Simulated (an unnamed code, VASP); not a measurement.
# BiTeI: VASP beside the unnamed code

Aim: how closely do two programs agree when they are given the same cell, functional and k mesh?

Main program and level: unnamed code; plane waves, with VASP 6.6.1 beside it; zone-centre phonons at PBE.

In doubt: the program warns that the response may not be converged on this k-mesh, which bears on the force constants and all frequencies.

**1. Set-up**

Symmetry: P3m1, No. 156, trigonal system. Conventional cell: a = 4.427 Å, b = 4.427 Å, c = 7.580 Å, α = 90.00°, β = 90.00°, γ = 120.00°. Nearest to Bi lie 3 Te at 3.07 Å and 3 I at 3.30 Å. Nearest to I lie 3 Bi at 3.30 Å. Te has 3 Bi at 3.07 Å nearest. Farther neighbours and most contacts between anions are not listed.

Coordinates:

```cif
data_structure
_symmetry_space_group_name_H-M 'P 1'
_symmetry_Int_Tables_number 1
_cell_length_a 4.4267
_cell_length_b 4.4267
_cell_length_c 7.5798
_cell_angle_alpha 90.000
_cell_angle_beta 90.000
_cell_angle_gamma 120.000
_cell_volume 128.63
loop_
_atom_site_label
_atom_site_type_symbol
_atom_site_fract_x
_atom_site_fract_y
_atom_site_fract_z
_atom_site_occupancy
Bi1 Bi 0.00000 0.00000 0.92301 1
I2 I 0.33333 0.66667 0.19783 1
Te3 Te 0.66667 0.33333 0.69846 1
```

**2. The unnamed code: zone-centre phonons, PBE**

The unnamed code runs on its default PAW (the set named soft_2) files.

Second derivatives magnify differences that forces hide, and they need a tight electronic threshold.

Contents of input.yaml:

```yaml
crystal:
  lattice:
    - [4.426749656, 0.0, 0.0]
    - [-2.213374828, 3.8336776583, 0.0]
    - [0.0, 0.0, 7.5797523822]
  atoms:
    - { symbol: Bi, position: [0.0, 0.0, 0.9230068273] }
    - { symbol: I, position: [0.3333333333, 0.6666666667, 0.197833059] }
    - { symbol: Te, position: [0.6666666667, 0.3333333333, 0.6984601037] }
hamiltonian:
  xc: pbe
  pseudopotentials: { kind: paw }
kpoints:
  mp_grid: { grid: [8, 8, 4] }
scf:
  occupations: { method: fixed }
phonons:
  method: dfpt
  qpoints: [[0, 0, 0]]
  dielectric: true
  rigid_motions: translations
```

Run with:

```bash
$ dft run input.yaml --threads 4 --pin off --max-ram 9216MiB --backend cpu --events-out ev --progress --plain --runs-dir out
```

Numbers of over 12 decimals in the logs are rounded to 6 here.

Log:

```text
Engine: dft, aarch64-unknown-linux-gnu
Pseudopotentials: kind: paw
Pseudopotential: Bi, paw, valence charge 15, recommended cutoff 420 eV (normal), Bi.paw
Pseudopotential: I, paw, valence charge 17, recommended cutoff 420 eV (normal), I.paw
Pseudopotential: Te, paw, valence charge 16, recommended cutoff 420 eV (normal), Te.paw
Functional definition: PBE
  parameter kappa = 0.804
  parameter beta = 0.066725
  exchange = pbe_x(kappa = kappa, mu = beta*pi^2/3)
  correlation = pbe_c(beta = beta)
Crystal: 3 atoms, lattice volume = 128.634 Å³
Basis set: ecut = 420 eV, 2527 PW (Γ), exchange–correlation on 60×60×108 points (8 copies of the dense FFT grid, shifted against one another)
Bands: 29, of which v1, the nominal top of the filled ones, is band 24 counted from 1 (23 counted from 0)
Symmetry: 6 space group operations
k-points: 78 of 256 (irreducible under 2 space group operations, time reversal used)
Non-local potential: Bi, projectors of the file, l = 0: 2, l = 1: 2, l = 2: 2, l = 3: 2
Non-local potential: I, projectors of the file, l = 0: 2, l = 1: 2, l = 2: 2, l = 3: 2
Non-local potential: Te, projectors of the file, l = 0: 2, l = 1: 2, l = 2: 2, l = 3: 2
PAW form: soft (Blöchl's): semilocal exchange-correlation on the pseudo side does not see the compensation charge
PAW one-centre angular grid: Bi, 590 points (default); XC on 64 Gauss nodes
PAW one-centre angular grid: I, 590 points (default); XC on 64 Gauss nodes
PAW one-centre angular grid: Te, 590 points (default); XC on 64 Gauss nodes
Initial density: superposition of atomic densities (neutral atoms: chi_scale 0, normalization atom), corrected by the library's trained network
Initial wavefunctions: pseudopotential atomic-orbital guess
Functional: x = pbe(κ = 0.804, μ = 0.219515), c = pbe(β = 0.066725)
SCF iter   1: F=—  HF=-26890.549314 eV  |F-HF|=—  |Δ(HF+E_count)|=         —  Δρ=1.18e-3  dr2=2.34e-3  ethr=1.77e-3  ⟨swp⟩=5.9  Hψ=8501  notcnv=0  defer=222
preconditioner: auto → Resta (q_TF=auto, 2.315 Å⁻¹)  ε∞=3.5  [insulator: Δε(μ)=1.343 eV  Ē_g=8.818 eV  n_scr=22 (ndim 8)  ℏωp=13.9 eV  f_vac=0.148  ε∞_Penn≈3.5]
SCF iter   2: F=—  HF=-26890.547389 eV  |F-HF|=—  |Δ(HF+E_count)|=   1.93e-3  Δρ=5.98e-4  dr2=3.75e-4  ethr=4.87e-6  ⟨swp⟩=3.0  Hψ=5275  notcnv=0  defer=231
SCF iter   3: F=—  HF=-26890.547611 eV  |F-HF|=—  |Δ(HF+E_count)|=   2.22e-4  Δρ=3.09e-4  dr2=9.29e-5  ethr=7.82e-7  ⟨swp⟩=2.6  Hψ=3613  notcnv=0  defer=231
SCF iter   4: F=—  HF=-26890.547763 eV  |F-HF|=—  |Δ(HF+E_count)|=   1.52e-4  Δρ=5.73e-5  dr2=6.62e-6  ethr=1.93e-7  ⟨swp⟩=2.0  Hψ=3039  notcnv=0  defer=226
SCF iter   5: F=—  HF=-26890.547769 eV  |F-HF|=—  |Δ(HF+E_count)|=   6.61e-6  Δρ=2.14e-5  dr2=1.18e-6  ethr=1.38e-8  ⟨swp⟩=2.1  Hψ=3026  notcnv=0  defer=175
SCF iter   6: F=—  HF=-26890.547774 eV  |F-HF|=—  |Δ(HF+E_count)|=   5.24e-6  Δρ=6.86e-6  dr2=1.50e-7  ethr=2.45e-9  ⟨swp⟩=2.6  Hψ=4300  notcnv=0  defer=161
SCF iter   7: F=—  HF=-26890.547774 eV  |F-HF|=—  |Δ(HF+E_count)|=   1.02e-7  Δρ=2.72e-6  dr2=2.06e-8  ethr=3.13e-10  ⟨swp⟩=2.1  Hψ=3597  notcnv=0  defer=161
SCF iter   8: F=—  HF=-26890.547775 eV  |F-HF|=—  |Δ(HF+E_count)|=   1.84e-8  Δρ=1.08e-6  dr2=2.33e-9  ethr=4.28e-11  ⟨swp⟩=2.0  Hψ=3586  notcnv=0  defer=161
SCF iter   9: F=—  HF=-26890.547775 eV  |F-HF|=—  |Δ(HF+E_count)|=   2.26e-9  Δρ=3.73e-7  dr2=1.99e-10  ethr=4.86e-12  ⟨swp⟩=2.0  Hψ=4056  notcnv=0  defer=161
SCF iter  10: F=-26890.547775 eV  HF=-26890.547775 eV  |F-HF|=2.91e-11  |Δ(HF+E_count)|=  1.31e-10  Δρ=8.79e-8  dr2=1.95e-11  ethr=1.00e-12  ⟨swp⟩=16.7  Hψ=18707  notcnv=0
SCF 1 converged in 10 iterations: F = -26890.547775 eV  dr2 = 1.95e-11
  greatest PAW one-centre occupation: 0.999 electrons in one spin orbital (limit 2), on the I atom at site 1 (counted from 0), in its partial waves of l = 2
NSCF: frozen V_eff on 2 k-points
DFPT response loops at Γ: preconditioner auto → Resta (q_TF=auto, 2.315 Å⁻¹)  ε∞=6.7 (no band partly filled); β = 1.00, the filter's whole step (`scf.mixing.beta` (0.50) is not read by the response loops at its default; to damp them type it under 1.00, their step now; it binds the ground state too); Broyden in place of MSR1
── the response to a field inside a basis, on 8×8×4 k-points: an SCF that follows is theirs, and a resumed run solves both again ──
Bands: 25, of which v1, the nominal top of the filled ones, is band 24 counted from 1 (23 counted from 0)
k-points: 72 of 256 (irreducible under 2 space group operations, time reversal used)
Initial density: handed on by an earlier stage of this run
Initial wavefunctions: pseudopotential atomic-orbital guess (no wavefunctions were taken with the density)
Eigensolver: Dense (72 Hₖ)
SCF iter   1: F=—  HF=-26890.537516 eV  |F-HF|=—  |Δ(HF+E_count)|=         —  Δρ=8.03e-5  dr2=2.62e-6  ethr=1.00e-1
preconditioner: auto → Resta (q_TF=auto, 2.315 Å⁻¹)  ε∞=4.9  [insulator: Δε(μ)=1.521 eV  Ē_g=6.990 eV  n_scr=22 (ndim 8)  ℏωp=13.9 eV  f_vac=0.148  ε∞_Penn≈4.9]
SCF iter   2: F=—  HF=-26890.537519 eV  |F-HF|=—  |Δ(HF+E_count)|=   3.51e-6  Δρ=4.34e-5  dr2=8.00e-7  ethr=5.45e-9
SCF iter   3: F=-26890.537521 eV  HF=-26890.537521 eV  |F-HF|=6.56e-8  |Δ(HF+E_count)|=   1.76e-6  Δρ=7.23e-6  dr2=8.22e-8  ethr=1.67e-9
SCF 1 converged in 3 iterations: F = -26890.537521 eV  dr2 = 8.22e-8
DFPT response loops at Γ: preconditioner auto → Resta (q_TF=auto, 2.315 Å⁻¹)  ε∞=6.3 (no band partly filled); β = 1.00, the filter's whole step (`scf.mixing.beta` (0.50) is not read by the response loops at its default; to damp them type it under 1.00, their step now; it binds the ground state too); Broyden in place of MSR1
WARN: field response: ε∞ stands inside a basis, on 8×8×4 points; the force constants stand on the 8×8×4 k-mesh, whose period is 10.87 times the interband length at k = (0.0000, 0.0000, -0.5000), direct gap 1.482 eV, under 14: take them and everything formed from them as unconverged, and compare with a denser kpoints.mp_grid
SCF converged after 10 iterations
Free energy (F): -26890.547775 eV
Harris-Foulkes:  -26890.547775 eV  (|F-HF|=2.91e-11)
Internal energy: -26890.547775 eV  (E = F + TS)
E sigma→0 (E₀):  -26890.547775 eV
Fermi energy:    5.367635 eV
--- Per-component energies (eV) ---
  E_band       = -850.105905
  E_kinetic    = 668.604136
  E_local      = -5684.640836  (includes V_loc(G=0)·N_el)
  E_nonlocal   = 160.058043
  E_hartree    = 2731.672168
  E_xc         = -403.133534
  E_vxc        = -375.941981  (∫ρ·V_xc dr)
  E_paw        = -20140.780552  (= ΣΔE_a)
  E_vpaw       = -1081.529032  (= ΣTr[D̂ρ^β])
  E_aug_tail   = -0.000619  (compensation charges beyond the density's cutoff)
  E_ewald      = -4222.326580
  E_smearing   = -0.000000  (= −TS)
  E_closure    = 0.000000  (closes the sum)
  Σ components = -26890.547775   (vs F -26890.547775, Δ=0.00e0)
--- Band table (eV; the first three rows and the last of 78) ---
  k-point 0: bands = [... 20 lower, 4.2746, 4.7718, 4.8379, 4.8379, 6.9635, 7.5736, 7.5736, 11.1583, ... 1 higher]
  k-point 1: bands = [... 20 lower, 4.2586, 4.8708, 4.8708, 5.0256, 6.8443, 7.5279, 7.5279, 11.5323, ... 1 higher]
  k-point 2: bands = [... 20 lower, 4.2440, 4.9028, 4.9028, 5.2360, 6.7176, 7.4823, 7.4823, 11.4849, ... 1 higher]
  k-point 77: bands = [... 20 lower, 2.9058, 4.1787, 4.4917, 5.0608, 7.7796, 8.4865, 8.5883, 11.3659, ... 1 higher]
--- Phonons (Γ-DFPT): 6 representative perturbations + reference, on 78 of 256 k-points (Σ response iterations 18) ---
  k mesh reduced under 2 symmetry operations, with k and −k counted as one. Each operation leaves every solved perturbation unchanged. A smaller set is not considered because the run solves the response to a homogeneous field
  ASR residual: 1.688e-4 → 0.000e0 eV/Å²; symmetrization residual: 4.715e-5 eV/Å²
  ASR residual per site (eV/Å²): 1.69e-4 9.92e-5 6.26e-5
  Γ frequencies (cm⁻¹): 0.00 0.00 0.00 58.54 58.54 94.44 102.84 102.84 144.62
  ε∞ (high-frequency dielectric tensor):
       11.440410     0.000000     0.000000
        0.000000    11.440410    -0.000000
        0.000000    -0.000000     5.287029
  ε⁰ (static dielectric tensor: ions relaxed, cell fixed):
       31.244470     0.000000     0.000000
        0.000000    31.244470     0.000000
        0.000000     0.000000     5.785781
  ε⁰ − ε∞ (ionic part):
       19.804060     0.000000     0.000000
        0.000000    19.804060     0.000000
        0.000000     0.000000     0.498751
  softest optical mode at Γ: 58.54 cm⁻¹; the repairs (sum rule, projections) moved no ω² at Γ by more than (1.06 cm⁻¹)²
  Born effective charges Z* (e; rows j = field, columns β = displacement):
    site 0:
         5.31315    0.00000    0.00000
         0.00000    5.31315    0.00000
         0.00000   -0.00000    1.19470
    site 1:
        -2.64412   -0.00000   -0.00000
         0.00000   -2.64412    0.00000
        -0.00000    0.00000   -1.05068
    site 2:
        -2.66903   -0.00000   -0.00000
        -0.00000   -2.66903   -0.00000
        -0.00000    0.00000   -0.14402
  Z* charge neutrality: 1.034e-2 e pre-enforcement
  solved inside a basis spanned on kpoints, on 8×8×4 k-points, its susceptibility summed on 14×14×8: ε∞ is read to err by 4.2e-2, Z* by 4.2e-2 e (field_mesh: kpoints solves on kpoints); Z* is corrected for what the basis lacks
  optical modes at Γ without the LO–TO term, one row a degenerate level:
      ω (cm⁻¹)  modes    IR ((D/Å)²/amu)
         58.54      2             6.6705
         94.44      1             0.1986
        102.84      2             4.6805
        144.62      1             0.1634
  optical modes at Γ + LO–TO along q̂ = [1.0000, 0.0000, 0.0000]:
      ω (cm⁻¹)  modes    IR ((D/Å)²/amu)
         58.54      1             3.3352
         78.49      1             0.8406
[...]
optical modes at Γ + LO–TO along q̂ = [0.0000, 1.0000, 0.0000]:
      ω (cm⁻¹)  modes    IR ((D/Å)²/amu)
[...]
94.44      1             0.1986
        102.84      1             2.3402
        126.76      1             4.8348
        144.62      1             0.1634
  optical modes at Γ + LO–TO along q̂ = [0.0000, 0.0000, 1.0000]:
      ω (cm⁻¹)  modes    IR ((D/Å)²/amu)
         58.54      2             6.6705
         97.54      1             0.1815
        102.84      2             4.6805
        146.48      1             0.1805
--- Phonons (arbitrary-q DFPT): 1 explicit q-point ---
  q = [0, 0, 0] (of the zone-centre solve; hermiticity 1.15e-5, symmetrization 2.29e-6): -0.00 -0.00 0.00 58.54 58.54 94.44 102.84 102.84 144.62
  sum rule: each row above includes the acoustic sum rule's correction from the zone centre's row sums; it moved no ω² by more than (0.47 cm⁻¹)²
```

Run time: 2.3 min. Hardware: 4 threads of Arm Neoverse V1, shared host; peak memory 1.5 GiB.

Reading the cycles: dr2 is the Hartree energy of the density residual (eV), the measure of convergence; HF is the Harris–Foulkes estimate of the energy, which meets the free energy F at convergence.

(Continued in part 2 of 3.)

[Lines on the potential files, build, host, timing and source positions are cut from VASP's logs without a mark.]

[Logs are printed without paths, hosts, clocks, repeated set-up lines and the standing remarks that a program may print on its own settings, such as how far it seeks lower states.]

[Hosts, paths, dates, database ids (printed as entryN), source tags and the programs' standing remarks are cut or masked in the printed files.]
